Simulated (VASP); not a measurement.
# BeBi3 (Pm-3m) in VASP: further runs

One crystal, BeBi3, is run at these levels: PBEsol; tasks: single point.

Everything below comes from runs of VASP 6.6.1. Logs are shortened: lines on timing, memory, paths and dates and some standing lists are left out, and cuts for length are marked.

## 1. The cell of the first run

Symmetry: Pm-3m, No. 221, cubic system. Conventional cell: a = 4.545 Å, b = 4.545 Å, c = 4.545 Å, α = 90.00°, β = 90.00°, γ = 90.00°. Be (site symmetry m-3m) is surrounded by 12 Bi at 3.21 Å. Around Bi (site symmetry 4/mmm) lie 4 Be at 3.21 Å and 8 Bi at 3.21 Å.

The cell comes from a database or a generator and needn't be the stable form of this composition.

## 2. Single point, PBEsol (Ba replaced by Be, lengths x 0.892, strained and moved within the space group)

INCAR reads:

```
PREC     = Accurate       # precision mode
ENCUT    = 520            # plane-wave cutoff, eV
EDIFF    = 1E-6           # SCF threshold, eV
ISMEAR   = 0              # smearing method
SIGMA    = 0.1            # smearing width, eV
LREAL    = F              # projectors in reciprocal space
LASPH    = T              # aspherical terms in the spheres
NELM     = 100            # most SCF steps
ALGO     = Normal         # electronic algorithm
ISIF     = 2              # what is computed and relaxed
LWAVE    = F              # write WAVECAR
LCHARG   = F              # write CHGCAR
GGA      = PS             # functional
NBANDS   = 32             # bands
```

KPOINTS reads:

```
Automatic mesh
0
Gamma
  4 4 4
```

POSCAR reads:

```
BeBi3
1.0
    4.5449366070      0.0000000000      0.0000000000
    0.0000000000      4.5449366070      0.0000000000
    0.0000000000      0.0000000000      4.5449366070
Be Bi
1 3
Direct
    0.0000000000      0.0000000000      0.0000000000
    0.0000000000      0.5000000000      0.5000000000
    0.5000000000      0.0000000000      0.5000000000
    0.5000000000      0.5000000000      0.0000000000
```

Potentials or basis: VASP PAW PBE potentials, release 64 (Be, Bi_d).

Command:

```bash
$ cat potpaw_PBE.64/Be/POTCAR potpaw_PBE.64/Bi_d/POTCAR > POTCAR
$ mpirun -np 1 vasp_std > vasp.out
```

OUTCAR:

```text
PREC = Accurate
   ENCUT = 520
   EDIFF = 1E-6
   ISMEAR = 0
   LREAL = F
   LASPH = T
   NELM = 100
   ISIF = 2
   GGA = PS

 ion  position               nearest neighbor table
   1  0.000  0.000  0.000-
   2  0.000  0.500  0.500-   3 3.21   4 3.21   4 3.21   3 3.21   3 3.21   4 3.21   4 3.21   3 3.21

   3  0.500  0.000  0.500-   2 3.21   4 3.21   4 3.21   2 3.21   4 3.21   4 3.21   2 3.21   2 3.21

   4  0.500  0.500  0.000-   2 3.21   3 3.21   2 3.21   3 3.21   3 3.21   3 3.21   2 3.21   2 3.21

  LATTYP: Found a simple cubic cell.
 ALAT       =     4.5449366070

  Lattice vectors:

 A1 = (   4.5449366070,   0.0000000000,   0.0000000000)
 A2 = (   0.0000000000,   4.5449366070,   0.0000000000)
 A3 = (   0.0000000000,   0.0000000000,   4.5449366070)

Analysis of symmetry for initial positions (statically):
=====================================================================
 Subroutine PRICEL returns:
 Original cell was already a primitive cell.

 Routine SETGRP: Setting up the symmetry group for a
 simple cubic supercell.

 Subroutine GETGRP returns: Found 48 space group operations
 (whereof 48 operations were pure point group operations)
 out of a pool of 48 trial point group operations.

The static configuration has the point symmetry O_h .

Analysis of symmetry for dynamics (positions and initial velocities):
=====================================================================
 Subroutine PRICEL returns:
 Original cell was already a primitive cell.

 Routine SETGRP: Setting up the symmetry group for a
 simple cubic supercell.

 Subroutine GETGRP returns: Found 48 space group operations
 (whereof 48 operations were pure point group operations)
 out of a pool of 48 trial point group operations.

The dynamic configuration has the point symmetry O_h .

 Subroutine INISYM returns: Found 48 space group operations
 (whereof 48 operations are pure point group operations),
 and found     1 'primitive' translations

----------------------------------------------------------------------------------------

                                     Primitive cell

  volume of cell :      93.8823

  direct lattice vectors                    reciprocal lattice vectors
[... 74 lines left out ...]
   ENCUT  =  520.0 eV  38.22 Ry    6.18 a.u.   8.45  8.45  8.45*2*pi/ulx,y,z
   NELM   =    100;   NELMIN=  2; NELMDL= -5     # of ELM steps
   EDIFF  = 0.1E-05   stopping-criterion for ELM
   LREAL  =      F    real-space projection
   EDIFFG = 0.1E-04   stopping-criterion for IOM
   NSW    =      0    number of steps for IOM
   IBRION =     -1    ionic relax: 0-MD 1-quasi-New 2-CG
   NFREE  =      0    steps in history (QN), initial steepest desc. (CG)
   ISIF   =      2    stress and relaxation
   ISYM   =      2    0-nonsym 1-usesym 2-fastsym
   POTIM  = 0.5000    time-step for ionic-motion
   TEBEG  =    0.0;   TEEND  =   0.0 temperature during run
   PSTRESS=    0.0 pullay stress
   NELECT =      47.0000    total number of electrons
   NUPDOWN=      -1.0000    fix difference up-down
   EMIN   =  10.00;   EMAX   =-10.00  energy-range for DOS
   EFERMI =   0.00;   METHOD = LEGACY
   ISMEAR =     0;   SIGMA  =   0.10  broadening in eV -4-tet -1-fermi 0-gaus
   EFERMI_NEDOS =   21; number of points for ismear=-14 and -15
   IALGO  =     38    algorithm
   IMIX   =      4    mixing-type and parameters
     AMIX     =   0.40;   BMIX     =  1.00
     AMIX_MAG =   1.60;   BMIX_MAG =  1.00
  volume/ion in A,a.u.               =      23.47       158.39
  Fermi-wavevector in a.u.,A,eV,Ry     =   1.299909  2.456472 22.990627  1.689763
  Thomas-Fermi vector in A             =   2.431142
   LORBIT       =      0    0 simple, 1 ext, 2 COOP (PROOUT), +10 PAW based schemes
   GGA     = PS    functional components
   LHFCALC =     F    Hartree Fock is set to
   AEXX    =    0.0000 exact exchange contribution
   IVDW    =     0    specifies the selected vdW correction
   LEPSILON=     F    determine dielectric tensor
   LRPA    =     F    only Hartree local field effects (RPA)
 non-spin polarized calculation
 Gauss-broadening in eV      SIGMA  =   0.10
  energy-cutoff  :      520.00
  volume of cell :       93.88
 maximum number of plane-waves:      2560
 NGX is ok and might be reduce to    36
   NGX = 17   NGY = 17   NGZ = 17

 number of electron      47.0000035 magnetization

 Free energy of the ion-electron system (eV)
  ---------------------------------------------------
  ext. energy  EPLUGINS =         0.00000000
  ---------------------------------------------------
  free energy    TOTEN  =       -14.10648349 eV

  energy without entropy =      -14.06440762  energy(sigma->0) =      -14.08544556

 E-fermi :   8.8293     XC(G=0): -10.8459

 val. band max:        8.8215734222   @ k =   0.2500   0.0000   0.0000
 cond. band min:       8.8366340212   @ k =   0.5000   0.2500   0.0000
 fundamental gap:      0.0150605990
 Fermi energy:         8.8293429318

 k-point     1 :       0.0000    0.0000    0.0000
  band No.  band energies     occupation
      1     -14.4002      2.00000
      2     -14.4002      2.00000
      3     -14.4002      2.00000
      4     -14.3713      2.00000
      5     -14.1907      2.00000
      6     -14.1907      2.00000
[... 339 lines left out ...]
     31      14.6573      0.00000
     32      18.0888      0.00000

------------------------ aborting loop because EDIFF is reached ----------------------------------------

  FORCE on cell =-STRESS in cart. coord.  units (eV):
  Direction    XX          YY          ZZ          XY          YZ          ZX
  --------------------------------------------------------------------------------------
  -------------------------------------------------------------------------------------
  Total        5.7472663      5.7472663      5.7472663      0.0000000     -0.0000000      0.0000000
  in kB       98.0817970     98.0817970     98.0817970      0.0000000     -0.0000000      0.0000000
  external PRESSURE =      98.0817970 kB  Pullay stress =       0.0000000 kB

 VOLUME and BASIS-vectors are now :
 -----------------------------------------------------------------------------
  energy-cutoff  :      520.00
  volume of cell :       93.88
      direct lattice vectors                 reciprocal lattice vectors
     4.544936607  0.000000000  0.000000000     0.220025071  0.000000000  0.000000000
     0.000000000  4.544936607  0.000000000     0.000000000  0.220025071  0.000000000
     0.000000000  0.000000000  4.544936607     0.000000000  0.000000000  0.220025071

 POSITION                                       TOTAL-FORCE (eV/Angst)
 -----------------------------------------------------------------------------------
      0.00000      0.00000      0.00000         0.000000      0.000000      0.000000
      0.00000      2.27247      2.27247         0.000000      0.000000      0.000000
      2.27247      0.00000      2.27247         0.000000      0.000000      0.000000
      2.27247      2.27247      0.00000         0.000000      0.000000      0.000000
 -----------------------------------------------------------------------------------
    total drift:                                0.000000      0.000000      0.000000

  FREE ENERGIE OF THE ION-ELECTRON SYSTEM (eV)
  ---------------------------------------------------
  free  energy   TOTEN  =       -14.1064834876 eV

  energy  without entropy=      -14.0644076250  energy(sigma->0) =      -14.08544556
```

OSZICAR:

```text
N       E                     dE             d eps       ncg     rms          rms(c)
DAV:   1     0.526120135993E+03    0.52612E+03   -0.24353E+04   640   0.183E+03
DAV:   2     0.358844003111E+02   -0.49024E+03   -0.47887E+03   648   0.505E+02
DAV:   3    -0.121886111403E+02   -0.48073E+02   -0.46978E+02   784   0.172E+02
DAV:   4    -0.140712087533E+02   -0.18826E+01   -0.18790E+01   744   0.360E+01
DAV:   5    -0.141790082908E+02   -0.10780E+00   -0.10778E+00   928   0.767E+00    0.112E+00
DAV:   6    -0.141167853244E+02    0.62223E-01   -0.89560E-02   864   0.262E+00    0.568E-01
DAV:   7    -0.141088224400E+02    0.79629E-02   -0.23085E-02   840   0.115E+00    0.254E-01
DAV:   8    -0.141069445503E+02    0.18779E-02   -0.25843E-03   952   0.310E-01    0.913E-02
DAV:   9    -0.141065873821E+02    0.35717E-03   -0.12467E-03   776   0.260E-01    0.414E-02
DAV:  10    -0.141064907132E+02    0.96669E-04   -0.23193E-04   792   0.168E-01    0.124E-02
DAV:  11    -0.141064850362E+02    0.56770E-05   -0.16851E-05   792   0.310E-02    0.305E-03
DAV:  12    -0.141064836833E+02    0.13529E-05   -0.25236E-06   616   0.928E-03    0.159E-03
DAV:  13    -0.141064834876E+02    0.19565E-06   -0.22067E-07   536   0.337E-03
   1 F= -.14106483E+02 E0= -.14085446E+02  d E =-.420759E-01
```

It took 11 s on 1 thread of Intel Xeon 6975P-C (Granite Rapids), shared host; peak memory 0.2 GiB.

Results:

| Quantity | Value |
| --- | --- |
| Free energy | -14.1065 eV |
| Pressure | 9.8 GPa |
| Band gap on the k mesh | none (metal or under the smearing width) |

Levels at points of the mesh, in eV from the Fermi level:
| k point | band 21 | band 22 | band 23 | band 24 | band 25 | band 26 |
| --- | --- | --- | --- | --- | --- | --- |
| (0.00, 0.00, 0.00) | -4.79 | -1.55 | 1.32 | 1.32 | 1.32 | 2.00 |
| (0.50, 0.00, 0.00) | -2.99 | -1.79 | -1.79 | -0.87 | -0.70 | 2.76 |
| (0.50, 0.50, 0.00) | -1.36 | -1.36 | -1.17 | -0.81 | -0.81 | 1.17 |
| (0.50, 0.50, 0.50) | -5.41 | -5.41 | -2.41 | 5.03 | 5.03 | 5.83 |

Caveat: the PAW data sets were made with another functional, which shifts forces and pressure a little; spin-orbit coupling is left out, which moves the levels of the heavy elements.

## 3. Single point, PBEsol (Ba replaced by Be, lengths x 0.892, strained and moved within the space group)

INCAR reads:

```
PREC = Accurate
ENCUT = 520
EDIFF = 1E-6
ISMEAR = 0
SIGMA = 0.1
LREAL = False
LASPH = True
NELM = 100
ALGO = Normal
ISIF = 2
LWAVE = False
LCHARG = False
GGA = PS
NBANDS = 32
```

KPOINTS reads:

```
regular mesh
0
Gamma
  10 10 10
```

POSCAR is that of step 2.

Potentials or basis: VASP PAW PBE potentials, release 64 (Be, Bi_d).

Command:

```bash
$ cat potpaw_PBE.64/Be/POTCAR potpaw_PBE.64/Bi_d/POTCAR > POTCAR
$ mpirun -np 1 vasp_std > vasp.out
```

OUTCAR:

```text
PREC = Accurate
   ENCUT = 520
   EDIFF = 1E-6
   ISMEAR = 0
   LREAL = False
   LASPH = True
   NELM = 100
   ISIF = 2
   GGA = PS

 ion  position               nearest neighbor table
   1  0.000  0.000  0.000-
   2  0.000  0.500  0.500-   3 3.21   4 3.21   4 3.21   3 3.21   3 3.21   4 3.21   4 3.21   3 3.21

   3  0.500  0.000  0.500-   2 3.21   4 3.21   4 3.21   2 3.21   4 3.21   4 3.21   2 3.21   2 3.21

   4  0.500  0.500  0.000-   2 3.21   3 3.21   2 3.21   3 3.21   3 3.21   3 3.21   2 3.21   2 3.21

  LATTYP: Found a simple cubic cell.
 ALAT       =     4.5449366070

  Lattice vectors:

 A1 = (   4.5449366070,   0.0000000000,   0.0000000000)
 A2 = (   0.0000000000,   4.5449366070,   0.0000000000)
 A3 = (   0.0000000000,   0.0000000000,   4.5449366070)

Analysis of symmetry for initial positions (statically):
=====================================================================
 Subroutine PRICEL returns:
 Original cell was already a primitive cell.

 Routine SETGRP: Setting up the symmetry group for a
 simple cubic supercell.

[... 170 lines left out ...]
  energy without entropy =      -14.34305336  energy(sigma->0) =      -14.34855661

 E-fermi :   8.9567     XC(G=0): -10.8453

 val. band max:        8.9259270597   @ k =   0.4000   0.2000   0.0000
 cond. band min:       8.9901862783   @ k =   0.5000   0.3000   0.2000
 fundamental gap:      0.0642592186
 Fermi energy:         8.9566837283

 k-point     1 :       0.0000    0.0000    0.0000
  band No.  band energies     occupation
      1     -14.3522      2.00000
      2     -14.3522      2.00000
      3     -14.3522      2.00000
      4     -14.3112      2.00000
      5     -14.1666      2.00000
      6     -14.1666      2.00000
[... 829 lines left out ...]
     31      15.2153      0.00000
     32      15.7080      0.00000

 [... further k-points ...]

------------------------ aborting loop because EDIFF is reached ----------------------------------------

  FORCE on cell =-STRESS in cart. coord.  units (eV):
  Direction    XX          YY          ZZ          XY          YZ          ZX
  --------------------------------------------------------------------------------------
  -------------------------------------------------------------------------------------
  Total        5.4441440      5.4441440      5.4441440      0.0000000     -0.0000000      0.0000000
  in kB       92.9087668     92.9087668     92.9087668      0.0000000     -0.0000000      0.0000000
  external PRESSURE =      92.9087668 kB  Pullay stress =       0.0000000 kB

 VOLUME and BASIS-vectors are now :
 -----------------------------------------------------------------------------
  energy-cutoff  :      520.00
  volume of cell :       93.88
      direct lattice vectors                 reciprocal lattice vectors
     4.544936607  0.000000000  0.000000000     0.220025071  0.000000000  0.000000000
     0.000000000  4.544936607  0.000000000     0.000000000  0.220025071  0.000000000
     0.000000000  0.000000000  4.544936607     0.000000000  0.000000000  0.220025071

 POSITION                                       TOTAL-FORCE (eV/Angst)
 -----------------------------------------------------------------------------------
      0.00000      0.00000      0.00000         0.000000      0.000000      0.000000
      0.00000      2.27247      2.27247         0.000000      0.000000      0.000000
      2.27247      0.00000      2.27247         0.000000      0.000000      0.000000
      2.27247      2.27247      0.00000         0.000000      0.000000      0.000000
 -----------------------------------------------------------------------------------
    total drift:                                0.000000      0.000000      0.000000

  FREE ENERGIE OF THE ION-ELECTRON SYSTEM (eV)
  ---------------------------------------------------
  free  energy   TOTEN  =       -14.3540598639 eV

  energy  without entropy=      -14.3430533570  energy(sigma->0) =      -14.34855661
```

stdout:

```text
POSCAR found type information on POSCAR BeBi
 POSCAR found :  2 types and       4 ions
 scaLAPACK will be used
 -----------------------------------------------------------------------------
|                                                                             |
|                                                                             |
|     You enforced a specific xc type in the INCAR file but a different       |
|     I HOPE YOU KNOW WHAT YOU ARE DOING!                                     |
|                                                                             |
 -----------------------------------------------------------------------------

 LDA part: xc-table for (Slater+PW92), standard interpolation
 POSCAR, INCAR and KPOINTS ok, starting setup
 FFT: planning ... GRIDC
 FFT: planning ... GRID_SOFT
 FFT: planning ... GRID
 WAVECAR not read
 entering main loop
```

Run time: 43 s. Hardware: 1 thread of Intel Xeon 6975P-C (Granite Rapids), shared host; peak memory 0.28 GiB.

What came out:

```
Free energy            : -14.3541 eV
Pressure               : 9.3 GPa
Band gap on the k mesh : none (metal or under the smearing width)
```

Levels at points of the mesh, in eV from the Fermi level:
```tsv
k point	band 19	band 20	band 21	band 22	band 23	band 24	band 25	band 26	band 27	band 28
(0.00, 0.00, 0.00)	-4.89	-4.89	-4.89	-1.74	1.20	1.20	1.20	1.86	1.86	1.86
(0.50, 0.00, 0.00)	-3.33	-3.33	-3.17	-1.94	-1.94	-1.01	-0.77	2.58	3.20	3.20
(0.50, 0.50, 0.00)	-6.26	-2.95	-1.51	-1.51	-1.23	-0.93	-0.93	0.97	1.16	4.82
(0.50, 0.50, 0.50)	-6.94	-5.55	-5.55	-5.55	-2.63	4.97	4.97	5.62	5.62	5.62
```

Caveat: the PAW data sets were made with another functional, which shifts forces and pressure a little; spin-orbit coupling is left out, which moves the levels of the heavy elements.
